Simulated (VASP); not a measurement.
# C (Fd-3m) in VASP: single point with PBEsol

Aim: the single point of C with PBEsol.

All numbers are computed with VASP 6.6.1; they aren't measurements. Logs are shortened: lines on timing, memory, paths and dates and some standing lists are left out, and cuts for length are marked.

## (1) Starting point

Symmetry: Fd-3m, No. 227, cubic system. Conventional cell: a = 3.567 Å, b = 3.567 Å, c = 3.567 Å, α = 90.00°, β = 90.00°, γ = 90.00°. Around C (site symmetry -43m) lie 4 C at 1.54 Å.

This isn't the form of C at room conditions, which is graphite.

## (2) Single point, PBEsol

The input, INCAR:

```
SYSTEM = C
PREC     = Accurate       ! precision mode
ENCUT    = 520            ! plane-wave cutoff, eV
EDIFF    = 1E-6           ! SCF threshold, eV
ISMEAR   = 0              ! smearing method
SIGMA    = 0.01           ! smearing width, eV
LREAL    = .False.        ! projectors in reciprocal space
LASPH    = .True.         ! aspherical terms in the spheres
NELM     = 100            ! most SCF steps
ALGO     = Normal         ! electronic algorithm
ISIF     = 2              ! what is computed and relaxed
LWAVE    = .False.        ! write WAVECAR
LCHARG   = .False.        ! write CHGCAR
GGA      = PS             ! functional
NBANDS   = 11             ! bands
LUSENCCL = .False.
```

The input, KPOINTS:

```
regular mesh
0
Gamma
  8 8 8
  0 0 0
```

The input, POSCAR:

```
C
1.0
    0.0000000000      1.7833700000      1.7833700000
    1.7833700000      0.0000000000      1.7833700000
    1.7833700000      1.7833700000      0.0000000000
C
2
Direct
    0.0000000000      0.0000000000      0.0000000000
    0.2500000000      0.2500000000      0.2500000000
```

Potentials or basis: VASP PAW PBE potentials, release 64 (C).

Launch:

```console
cat potpaw_PBE.64/C/POTCAR > POTCAR
mpirun -np 1 vasp_std > vasp.out
```

OUTCAR:

```text
SYSTEM = C
   PREC = Accurate
   ENCUT = 520
   EDIFF = 1E-6
   ISMEAR = 0
   LREAL = .False.
   LASPH = .True.
   NELM = 100
   ISIF = 2
   GGA = PS

 ion  position               nearest neighbor table
   1  0.000  0.000  0.000-   2 1.54   2 1.54   2 1.54   2 1.54
   2  0.250  0.250  0.250-   1 1.54   1 1.54   1 1.54   1 1.54

  LATTYP: Found a face centered cubic cell.
 ALAT       =     3.5667400000

  Lattice vectors:

 A1 = (   0.0000000000,   1.7833700000,   1.7833700000)
 A2 = (   1.7833700000,   0.0000000000,   1.7833700000)
 A3 = (   1.7833700000,   1.7833700000,   0.0000000000)

Analysis of symmetry for initial positions (statically):
=====================================================================
 Subroutine PRICEL returns:
 Original cell was already a primitive cell.

 Routine SETGRP: Setting up the symmetry group for a
 face centered cubic supercell.

 Subroutine GETGRP returns: Found 48 space group operations
 (whereof 24 operations were pure point group operations)
 out of a pool of 48 trial point group operations.

The static configuration has the point symmetry T_d .
 The point group associated with its full space group is O_h .

Analysis of symmetry for dynamics (positions and initial velocities):
=====================================================================
 Subroutine PRICEL returns:
 Original cell was already a primitive cell.

 Routine SETGRP: Setting up the symmetry group for a
 face centered cubic supercell.

 Subroutine GETGRP returns: Found 48 space group operations
 (whereof 24 operations were pure point group operations)
 out of a pool of 48 trial point group operations.

The dynamic configuration has the point symmetry T_d .
 The point group associated with its full space group is O_h .

 Subroutine INISYM returns: Found 48 space group operations
 (whereof 24 operations are pure point group operations),
 and found     1 'primitive' translations

----------------------------------------------------------------------------------------

                                     Primitive cell

  volume of cell :      11.3437

  direct lattice vectors                    reciprocal lattice vectors
     0.000000000  1.783370000  1.783370000    -0.280368067  0.280368067  0.280368067
     1.783370000  0.000000000  1.783370000     0.280368067 -0.280368067  0.280368067
     1.783370000  1.783370000  0.000000000     0.280368067  0.280368067 -0.280368067

  length of vectors
     2.522066041  2.522066041  2.522066041     0.485611737  0.485611737  0.485611737

  position of ions in fractional coordinates (direct lattice)
     0.000000000  0.000000000  0.000000000
     0.250000000  0.250000000  0.250000000

  ion indices of the primitive-cell ions
   primitive index   ion index
                 1           1
                 2           2

----------------------------------------------------------------------------------------

 KPOINTS: regular mesh

Automatic generation of k-mesh.
 Grid dimensions read from file:
 generate k-points for:    8    8    8

 Generating k-lattice:

  Cartesian coordinates                     Fractional coordinates (reciprocal lattice)
    -0.035046008  0.035046008  0.035046008     0.125000000  0.000000000  0.000000000
     0.035046008 -0.035046008  0.035046008     0.000000000  0.125000000  0.000000000
     0.035046008  0.035046008 -0.035046008     0.000000000  0.000000000  0.125000000

  Length of vectors
     0.060701467  0.060701467  0.060701467

  Shift w.r.t. Gamma in fractional coordinates (k-lattice)
     0.000000000  0.000000000  0.000000000

 Subroutine IBZKPT returns following result:
 ===========================================

 Found     29 irreducible k-points:

 Following reciprocal coordinates:
            Coordinates               Weight
  0.000000  0.000000  0.000000      1.000000
  0.125000  0.000000  0.000000      8.000000
  0.250000  0.000000  0.000000      8.000000
  0.375000  0.000000  0.000000      8.000000
  0.500000  0.000000  0.000000      4.000000
  0.125000  0.125000  0.000000      6.000000
[... 16 lines left out ...]
  0.500000  0.250000  0.125000     48.000000
 -0.375000  0.250000  0.125000     24.000000
 [... further k-points ...]
   k-points           NKPTS =     29   k-points in BZ     NKDIM =     29   number of bands    NBANDS=     11
   number of dos      NEDOS =    301   number of ions     NIONS =      2
   total plane-waves  NPLWV =   8000
   dimension x,y,z NGX =    20 NGY =   20 NGZ =   20
   dimension x,y,z NGXF=    40 NGYF=   40 NGZF=   40
   ions per type =               2
   NGX,Y,Z   is equivalent  to a cutoff of  13.18, 13.18, 13.18 a.u.
   NGXF,Y,Z  is equivalent  to a cutoff of  26.37, 26.37, 26.37 a.u.
 SYSTEM =  C
   PREC   = accura    normal or accurate (medium, high low for compatibility)
   ISTART =      0    job   : 0-new  1-cont  2-samecut
   ICHARG =      2    charge: 1-file 2-atom 10-const
   ISPIN  =      1    spin polarized calculation?
   LNONCOLLINEAR =      F non collinear calculations
   LSORBIT =      F    spin-orbit coupling
   LASPH  =      T    aspherical Exc in radial PAW
   ENCUT  =  520.0 eV  38.22 Ry    6.18 a.u.   4.69  4.69  4.69*2*pi/ulx,y,z
   NELM   =    100;   NELMIN=  2; NELMDL= -5     # of ELM steps
   EDIFF  = 0.1E-05   stopping-criterion for ELM
   LREAL  =      F    real-space projection
   EDIFFG = 0.1E-04   stopping-criterion for IOM
   NSW    =      0    number of steps for IOM
   IBRION =     -1    ionic relax: 0-MD 1-quasi-New 2-CG
   NFREE  =      0    steps in history (QN), initial steepest desc. (CG)
   ISIF   =      2    stress and relaxation
   ISYM   =      2    0-nonsym 1-usesym 2-fastsym
   POTIM  = 0.5000    time-step for ionic-motion
   TEBEG  =    0.0;   TEEND  =   0.0 temperature during run
   PSTRESS=    0.0 pullay stress
   NELECT =       8.0000    total number of electrons
   NUPDOWN=      -1.0000    fix difference up-down
   EMIN   =  10.00;   EMAX   =-10.00  energy-range for DOS
   EFERMI =   0.00;   METHOD = LEGACY
   ISMEAR =     0;   SIGMA  =   0.01  broadening in eV -4-tet -1-fermi 0-gaus
   EFERMI_NEDOS =   21; number of points for ismear=-14 and -15
   IALGO  =     38    algorithm
   IMIX   =      4    mixing-type and parameters
     AMIX     =   0.40;   BMIX     =  1.00
     AMIX_MAG =   1.60;   BMIX_MAG =  1.00
  volume/ion in A,a.u.               =       5.67        38.28
  Fermi-wavevector in a.u.,A,eV,Ry     =   1.457203  2.753714 28.891161  2.123440
  Thomas-Fermi vector in A             =   2.574032
   LORBIT       =      0    0 simple, 1 ext, 2 COOP (PROOUT), +10 PAW based schemes
   GGA     = PS    functional components
   LHFCALC =     F    Hartree Fock is set to
   AEXX    =    0.0000 exact exchange contribution
   IVDW    =     0    specifies the selected vdW correction
   LEPSILON=     F    determine dielectric tensor
   LRPA    =     F    only Hartree local field effects (RPA)
 non-spin polarized calculation
 Gauss-broadening in eV      SIGMA  =   0.01
  energy-cutoff  :      520.00
  volume of cell :       11.34
 maximum number of plane-waves:       314
   NGX =  9   NGY =  9   NGZ =  9

 number of electron       7.9999999 magnetization

 Free energy of the ion-electron system (eV)
  ---------------------------------------------------
  ext. energy  EPLUGINS =         0.00000000
  ---------------------------------------------------
  free energy    TOTEN  =       -19.24799033 eV

  energy without entropy =      -19.24799033  energy(sigma->0) =      -19.24799033

 E-fermi :   9.7698     XC(G=0): -13.4328

 val. band max:        9.7100274439   @ k =   0.0000   0.0000   0.0000
 cond. band min:      13.7144120936   @ k =   0.3750   0.3750   0.0000
 fundamental gap:      4.0043846497
 Fermi energy:         9.7697541299

 k-point     1 :       0.0000    0.0000    0.0000
  band No.  band energies     occupation
      1     -11.8123      2.00000
      2       9.7100      2.00000
      3       9.7100      2.00000
      4       9.7100      2.00000
      5      15.2490      0.00000
      6      15.2490      0.00000
      7      15.2490      0.00000
      8      23.0787      0.00000
      9      28.6668      0.00000
     10      36.1768      0.00000
     11      36.1768      0.00000

 k-point     2 :       0.1250    0.0000    0.0000
  band No.  band energies     occupation
      1     -11.3788      2.00000
      2       7.2799      2.00000
      3       9.0520      2.00000
      4       9.0520      2.00000
      5      16.1127      0.00000
      6      16.1127      0.00000
      7      16.5422      0.00000
      8      23.4231      0.00000
      9      29.3303      0.00000
     10      33.0124      0.00000
     11      33.0124      0.00000

 k-point     3 :       0.2500    0.0000    0.0000
  band No.  band energies     occupation
      1     -10.0914      2.00000
      2       3.0867      2.00000
      3       7.9540      2.00000
      4       7.9540      2.00000
      5      17.4500      0.00000
      6      17.4500      0.00000
      7      17.8242      0.00000
      8      24.2860      0.00000
      9      30.1251      0.00000
     10      31.9267      0.00000
     11      31.9267      0.00000

 k-point     4 :       0.3750    0.0000    0.0000
  band No.  band energies     occupation
      1      -8.0143      2.00000
      2      -1.0136      2.00000
      3       7.1709      2.00000
      4       7.1709      2.00000
      5      18.0290      0.00000
      6      18.0290      0.00000
      7      18.3922      0.00000
      8      25.0144      0.00000
      9      30.6170      0.00000
     10      33.5475      0.00000
     11      33.5475      0.00000

 k-point     5 :       0.5000    0.0000    0.0000
  band No.  band energies     occupation
      1      -5.9802      2.00000
      2      -3.7553      2.00000
      3       6.8986      2.00000
      4       6.8986      2.00000
      5      18.0940      0.00000
      6      18.0940      0.00000
      7      18.5495      0.00000
      8      25.1999      0.00000
      9      31.3616      0.00000
     10      33.6899      0.00000
     11      35.4828      0.00000
[... 211 lines left out ...]
 k-point    21 :       0.5000    0.5000    0.0000
  band No.  band energies     occupation
      1      -3.0657      2.00000
      2      -3.0657      2.00000
      3       3.3721      2.00000
      4       3.3721      2.00000
      5      14.3107      0.00000
      6      14.3107      0.00000
      7      26.4979      0.00000
      8      26.4979      0.00000
      9      32.7943      0.00000
     10      32.7943      0.00000
     11      41.8670      0.00000

 k-point    22 :       0.3750    0.2500    0.1250
  band No.  band energies     occupation
      1      -8.9620      2.00000
      2       3.1941      2.00000
      3       4.1614      2.00000
      4       6.8084      2.00000
      5      16.2071      0.00000
      6      19.6915      0.00000
      7      21.2481      0.00000
      8      21.3465      0.00000
      9      30.2723      0.00000
     10      31.0310      0.00000
     11      35.2178      0.00000

 k-point    23 :       0.5000    0.2500    0.1250
  band No.  band energies     occupation
      1      -6.9248      2.00000
      2      -0.1708      2.00000
      3       3.3981      2.00000
      4       5.5991      2.00000
      5      17.5785      0.00000
      6      19.2625      0.00000
      7      22.0627      0.00000
      8      22.9824      0.00000
      9      29.6725      0.00000
     10      31.9037      0.00000
     11      35.6549      0.00000

 k-point    24 :      -0.3750    0.2500    0.1250
  band No.  band energies     occupation
      1      -4.9685      2.00000
      2      -2.7292      2.00000
      3       3.3709      2.00000
      4       4.9833      2.00000
      5      17.8704      0.00000
      6      19.1061      0.00000
      7      22.7566      0.00000
      8      24.5003      0.00000
      9      27.8029      0.00000
     10      33.4916      0.00000
     11      35.8664      0.00000

 [... further k-points ...]
[... 5 lines left out ...]
  --------------------------------------------------------------------------------------
  -------------------------------------------------------------------------------------
  Total       -0.2658220     -0.2658220     -0.2658220      0.0000000      0.0000000      0.0000000
  in kB      -37.5445772    -37.5445772    -37.5445772      0.0000000      0.0000000      0.0000000
  external PRESSURE =     -37.5445772 kB  Pullay stress =       0.0000000 kB

 VOLUME and BASIS-vectors are now :
 -----------------------------------------------------------------------------
  energy-cutoff  :      520.00
  volume of cell :       11.34
      direct lattice vectors                 reciprocal lattice vectors
     0.000000000  1.783370000  1.783370000    -0.280368067  0.280368067  0.280368067
     1.783370000  0.000000000  1.783370000     0.280368067 -0.280368067  0.280368067
     1.783370000  1.783370000  0.000000000     0.280368067  0.280368067 -0.280368067

 POSITION                                       TOTAL-FORCE (eV/Angst)
 -----------------------------------------------------------------------------------
      0.00000      0.00000      0.00000        -0.000000     -0.000000     -0.000000
      0.89168      0.89168      0.89168         0.000000      0.000000      0.000000
 -----------------------------------------------------------------------------------
    total drift:                                0.000000      0.000000      0.000000

  FREE ENERGIE OF THE ION-ELECTRON SYSTEM (eV)
  ---------------------------------------------------
  free  energy   TOTEN  =       -19.2479903256 eV

  energy  without entropy=      -19.2479903256  energy(sigma->0) =      -19.24799033
```

Wall time 21 s (1 × NVIDIA H100 80GB with 1 thread of AMD EPYC 7R13 (Zen 3), shared host); peak memory 1.2 GiB.

What came out:

```
Free energy            : -19.2480 eV
Pressure               : -3.8 GPa
Band gap on the k mesh : 4.00 eV, indirect (least direct gap 5.54 eV)
```

Levels at points of the mesh, in eV from the valence-band top:
| k point | band 1 | band 2 | band 3 | band 4 | band 5 | band 6 | band 7 | band 8 |
| --- | --- | --- | --- | --- | --- | --- | --- | --- |
| (0.00, 0.00, 0.00) | -21.52 | 0.00 | 0.00 | 0.00 | 5.54 | 5.54 | 5.54 | 13.37 |
| (0.50, 0.00, 0.00) | -15.69 | -13.47 | -2.81 | -2.81 | 8.38 | 8.38 | 8.84 | 15.49 |
| (0.50, 0.50, 0.00) | -12.78 | -12.78 | -6.34 | -6.34 | 4.60 | 4.60 | 16.79 | 16.79 |

Caveat: the PAW data sets were made with another functional, which shifts forces and pressure a little. A k mesh can miss the band edges.
